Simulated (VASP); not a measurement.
# SrAl2H2 (P-3m1) in VASP: a series of runs, part 2 of 2

VASP 6.6.1. The steps go on from the part before.

## Step 4: Single point, PBEsol (strain -0.080 along x and y, +0.000 along z)

Input file INCAR:

```
SYSTEM = SrAl2H2
  ALGO = Normal
  EDIFF = 1E-7
  ENCUT = 520
  GGA = PS
  ISIF = 2
  ISMEAR = 0
  LASPH = .True.
  LCHARG = .False.
  LREAL = .False.
  LWAVE = .False.
  NBANDS = 17
  NELM = 80
  PREC = Accurate
  SIGMA = 0.15
```

Input file KPOINTS:

```
k-points
0
Gamma
  12 12 10
  0 0 0
```

Input file POSCAR:

```
SrAl2H2
1.0
    4.1632741038      0.0000000000      0.0000000000
   -2.0816370519      3.6055011368      0.0000000000
    0.0000000000      0.0000000000      4.7214000000
Sr Al H
1 2 2
Direct
    0.0000000000      0.0000000000      0.0000000000
    0.3333333333      0.6666666667      0.4589000000
    0.6666666667      0.3333333333      0.5411000000
    0.3333333333      0.6666666667      0.0976000000
    0.6666666667      0.3333333333      0.9024000000
```

Potentials or basis: VASP PAW PBE potentials, release 64 (Sr_sv, Al, H).

Run with:

```
$ cat potpaw_PBE.64/Sr_sv/POTCAR potpaw_PBE.64/Al/POTCAR potpaw_PBE.64/H/POTCAR > POTCAR
$ mpirun -np 1 vasp_std > vasp.out
```

OUTCAR:

```text
SYSTEM = SrAl2H2
   EDIFF = 1E-7
   ENCUT = 520
   GGA = PS
   ISIF = 2
   ISMEAR = 0
   LASPH = .True.
   LREAL = .False.
   NELM = 80
   PREC = Accurate

 ion  position               nearest neighbor table
   1  0.000  0.000  0.000-   4 2.45   5 2.45   4 2.45   5 2.45   5 2.45   4 2.45   2 3.24   3 3.24
                             2 3.24   3 3.24   2 3.24   3 3.24   3 3.51   2 3.51   2 3.51   3 3.51
   2  0.333  0.667  0.459-   4 1.71   3 2.43   3 2.43   3 2.43   1 3.24   1 3.24   1 3.24   1 3.51
                             1 3.51   1 3.51
   3  0.667  0.333  0.541-   5 1.71   2 2.43   2 2.43   2 2.43   1 3.24   1 3.24   1 3.24   1 3.51
                             1 3.51   1 3.51
   4  0.333  0.667  0.098-   2 1.71   1 2.45   1 2.45   1 2.45
   5  0.667  0.333  0.902-   3 1.71   1 2.45   1 2.45   1 2.45

  LATTYP: Found a hexagonal cell.
 ALAT       =     4.1632741038
 C/A-ratio  =     1.1340593682

  Lattice vectors:

 A1 = (   4.1632741038,   0.0000000000,   0.0000000000)
 A2 = (  -2.0816370519,   3.6055011368,   0.0000000000)
 A3 = (   0.0000000000,   0.0000000000,   4.7214000000)

Analysis of symmetry for initial positions (statically):
[... 188 lines left out ...]
  band No.  band energies     occupation
      1     -30.0007      2.00000
      2     -12.1758      2.00000
      3     -12.0278      2.00000
      4     -12.0278      2.00000
      5      -4.3686      2.00000
      6       0.8762      2.00000
[... 457 lines left out ...]
      4     -12.0439      2.00000
      5      -3.9295      2.00000
      6       0.1763      2.00000
[... 9 lines left out ...]
     16      10.1429      0.00000
     17      10.7084      0.00000

 [... further k-points ...]

------------------------ aborting loop because EDIFF is reached ----------------------------------------

  FORCE on cell =-STRESS in cart. coord.  units (eV):
  Direction    XX          YY          ZZ          XY          YZ          ZX
  --------------------------------------------------------------------------------------
  -------------------------------------------------------------------------------------
  Total        6.8273931      6.8273931      1.0337773      0.0000000     -0.0000000      0.0000000
  in kB      154.3455285    154.3455285     23.3703998      0.0000000     -0.0000000      0.0000000
  external PRESSURE =     110.6871523 kB  Pullay stress =       0.0000000 kB

 VOLUME and BASIS-vectors are now :
 -----------------------------------------------------------------------------
  energy-cutoff  :      520.00
  volume of cell :       70.87
      direct lattice vectors                 reciprocal lattice vectors
     4.163274104  0.000000000  0.000000000     0.240195571  0.138676977  0.000000000
    -2.081637052  3.605501137  0.000000000     0.000000000  0.277353955  0.000000000
     0.000000000  0.000000000  4.721400000     0.000000000  0.000000000  0.211801584

 POSITION                                       TOTAL-FORCE (eV/Angst)
 -----------------------------------------------------------------------------------
      0.00000      0.00000      0.00000         0.000000      0.000000      0.000000
     -0.00000      2.40367      2.16665        -0.000000      0.000000     -0.097448
      2.08164      1.20183      2.55475         0.000000     -0.000000      0.097448
     -0.00000      2.40367      0.46081        -0.000000      0.000000      0.000911
      2.08164      1.20183      4.26059         0.000000     -0.000000     -0.000911
 -----------------------------------------------------------------------------------
    total drift:                                0.000000     -0.000000      0.000000

  FREE ENERGIE OF THE ION-ELECTRON SYSTEM (eV)
  ---------------------------------------------------
  free  energy   TOTEN  =       -17.6712109937 eV

  energy  without entropy=      -17.6642231110  energy(sigma->0) =      -17.66771705
```

OSZICAR:

```text
N       E                     dE             d eps       ncg     rms          rms(c)
DAV:   1     0.468348580782E+02    0.46835E+02   -0.79084E+03  5508   0.938E+02
DAV:   2    -0.154166704638E+02   -0.62252E+02   -0.59885E+02  7095   0.167E+02
DAV:   3    -0.182296477853E+02   -0.28130E+01   -0.27933E+01  8649   0.295E+01
DAV:   4    -0.182905902437E+02   -0.60942E-01   -0.60918E-01  7448   0.389E+00
[... 10 lines left out ...]
DAV:  15    -0.176712109277E+02    0.37003E-04   -0.13115E-04  7736   0.738E-02    0.109E-01
DAV:  16    -0.176712114742E+02   -0.54642E-06   -0.24318E-05  8718   0.284E-02    0.304E-02
DAV:  17    -0.176712108632E+02    0.61099E-06   -0.10208E-06  7278   0.743E-03    0.300E-02
DAV:  18    -0.176712109745E+02   -0.11136E-06   -0.21722E-06  9060   0.894E-03    0.865E-03
DAV:  19    -0.176712109937E+02   -0.19142E-07   -0.83225E-08  4512   0.224E-03
   1 F= -.17671211E+02 E0= -.17667717E+02  d E =-.698788E-02
```

stdout:

```text
POSCAR found type information on POSCAR SrAlH
 POSCAR found :  3 types and       5 ions
 scaLAPACK will be used
 -----------------------------------------------------------------------------
|                                                                             |
|                                                                             |
|     You enforced a specific xc type in the INCAR file but a different       |
|     I HOPE YOU KNOW WHAT YOU ARE DOING!                                     |
|                                                                             |
 -----------------------------------------------------------------------------

 LDA part: xc-table for (Slater+PW92), standard interpolation
 POSCAR, INCAR and KPOINTS ok, starting setup
 FFT: planning ... GRIDC
 FFT: planning ... GRID_SOFT
 FFT: planning ... GRID
 WAVECAR not read
 entering main loop
```

Run time: 2.5 min. Hardware: 1 thread of Intel Xeon Platinum 8488C (Sapphire Rapids), shared host; peak memory 0.34 GiB.

Results:

| Item | Value |
| --- | --- |
| Free energy | -17.6712 eV |
| Pressure | 11.1 GPa |
| Largest force | 0.097 eV/Å |
| Band gap on the k mesh | zero (bands 9 and 10 overlap by 1.39 eV) |

Forces on the atoms (eV/Å):
```
Sr   0.000  0.000  0.000
Al   0.000  0.000 -0.097
Al   0.000  0.000  0.097
H    0.000  0.000  0.001
H    0.000  0.000 -0.001
```

Stress tensor (GPa, compression positive):
```
15.43  0.00  0.00
 0.00 15.43  0.00
 0.00  0.00  2.34
```

Caveat: the cell differs from its parent crystal (strain -0.080 along x and y, +0.000 along z); the stress differs along the axes, from 2 to 15 GPa; the PAW data sets were made with another functional, which shifts forces and pressure a little.

## Step 5: Overview

```tsv
cell	gap on the mesh (eV)	pressure (GPa)	largest force (eV/Å)
a = 4.163, b = 4.163, c = 4.344 Å, angles 90.0, 90.0, 120.0°, 5 atoms	none	19.3	1.31
a = 4.163, b = 4.163, c = 4.533 Å, angles 90.0, 90.0, 120.0°, 5 atoms	none	14.7	0.55
a = 4.163, b = 4.163, c = 4.721 Å, angles 90.0, 90.0, 120.0°, 5 atoms	none	11.1	0.10
```

Alike in all rows: task single point; level PBEsol; potentials or basis VASP PAW PBE potentials, release 64 (Sr_sv, Al, H); no spin polarisation; k mesh 12 × 12 × 10; cutoff (eV) 520; smearing gaussian 0.15 eV.

Caveats: the PAW data sets were made with another functional, which shifts forces and pressure a little; the cell stands under pressure (at least some runs); the stress differs along the axes, from 10 to 17 GPa (at least some runs); the stress differs along the axes, from 2 to 15 GPa (at least some runs).

Absolute energies hang on the potentials; compare differences alone.
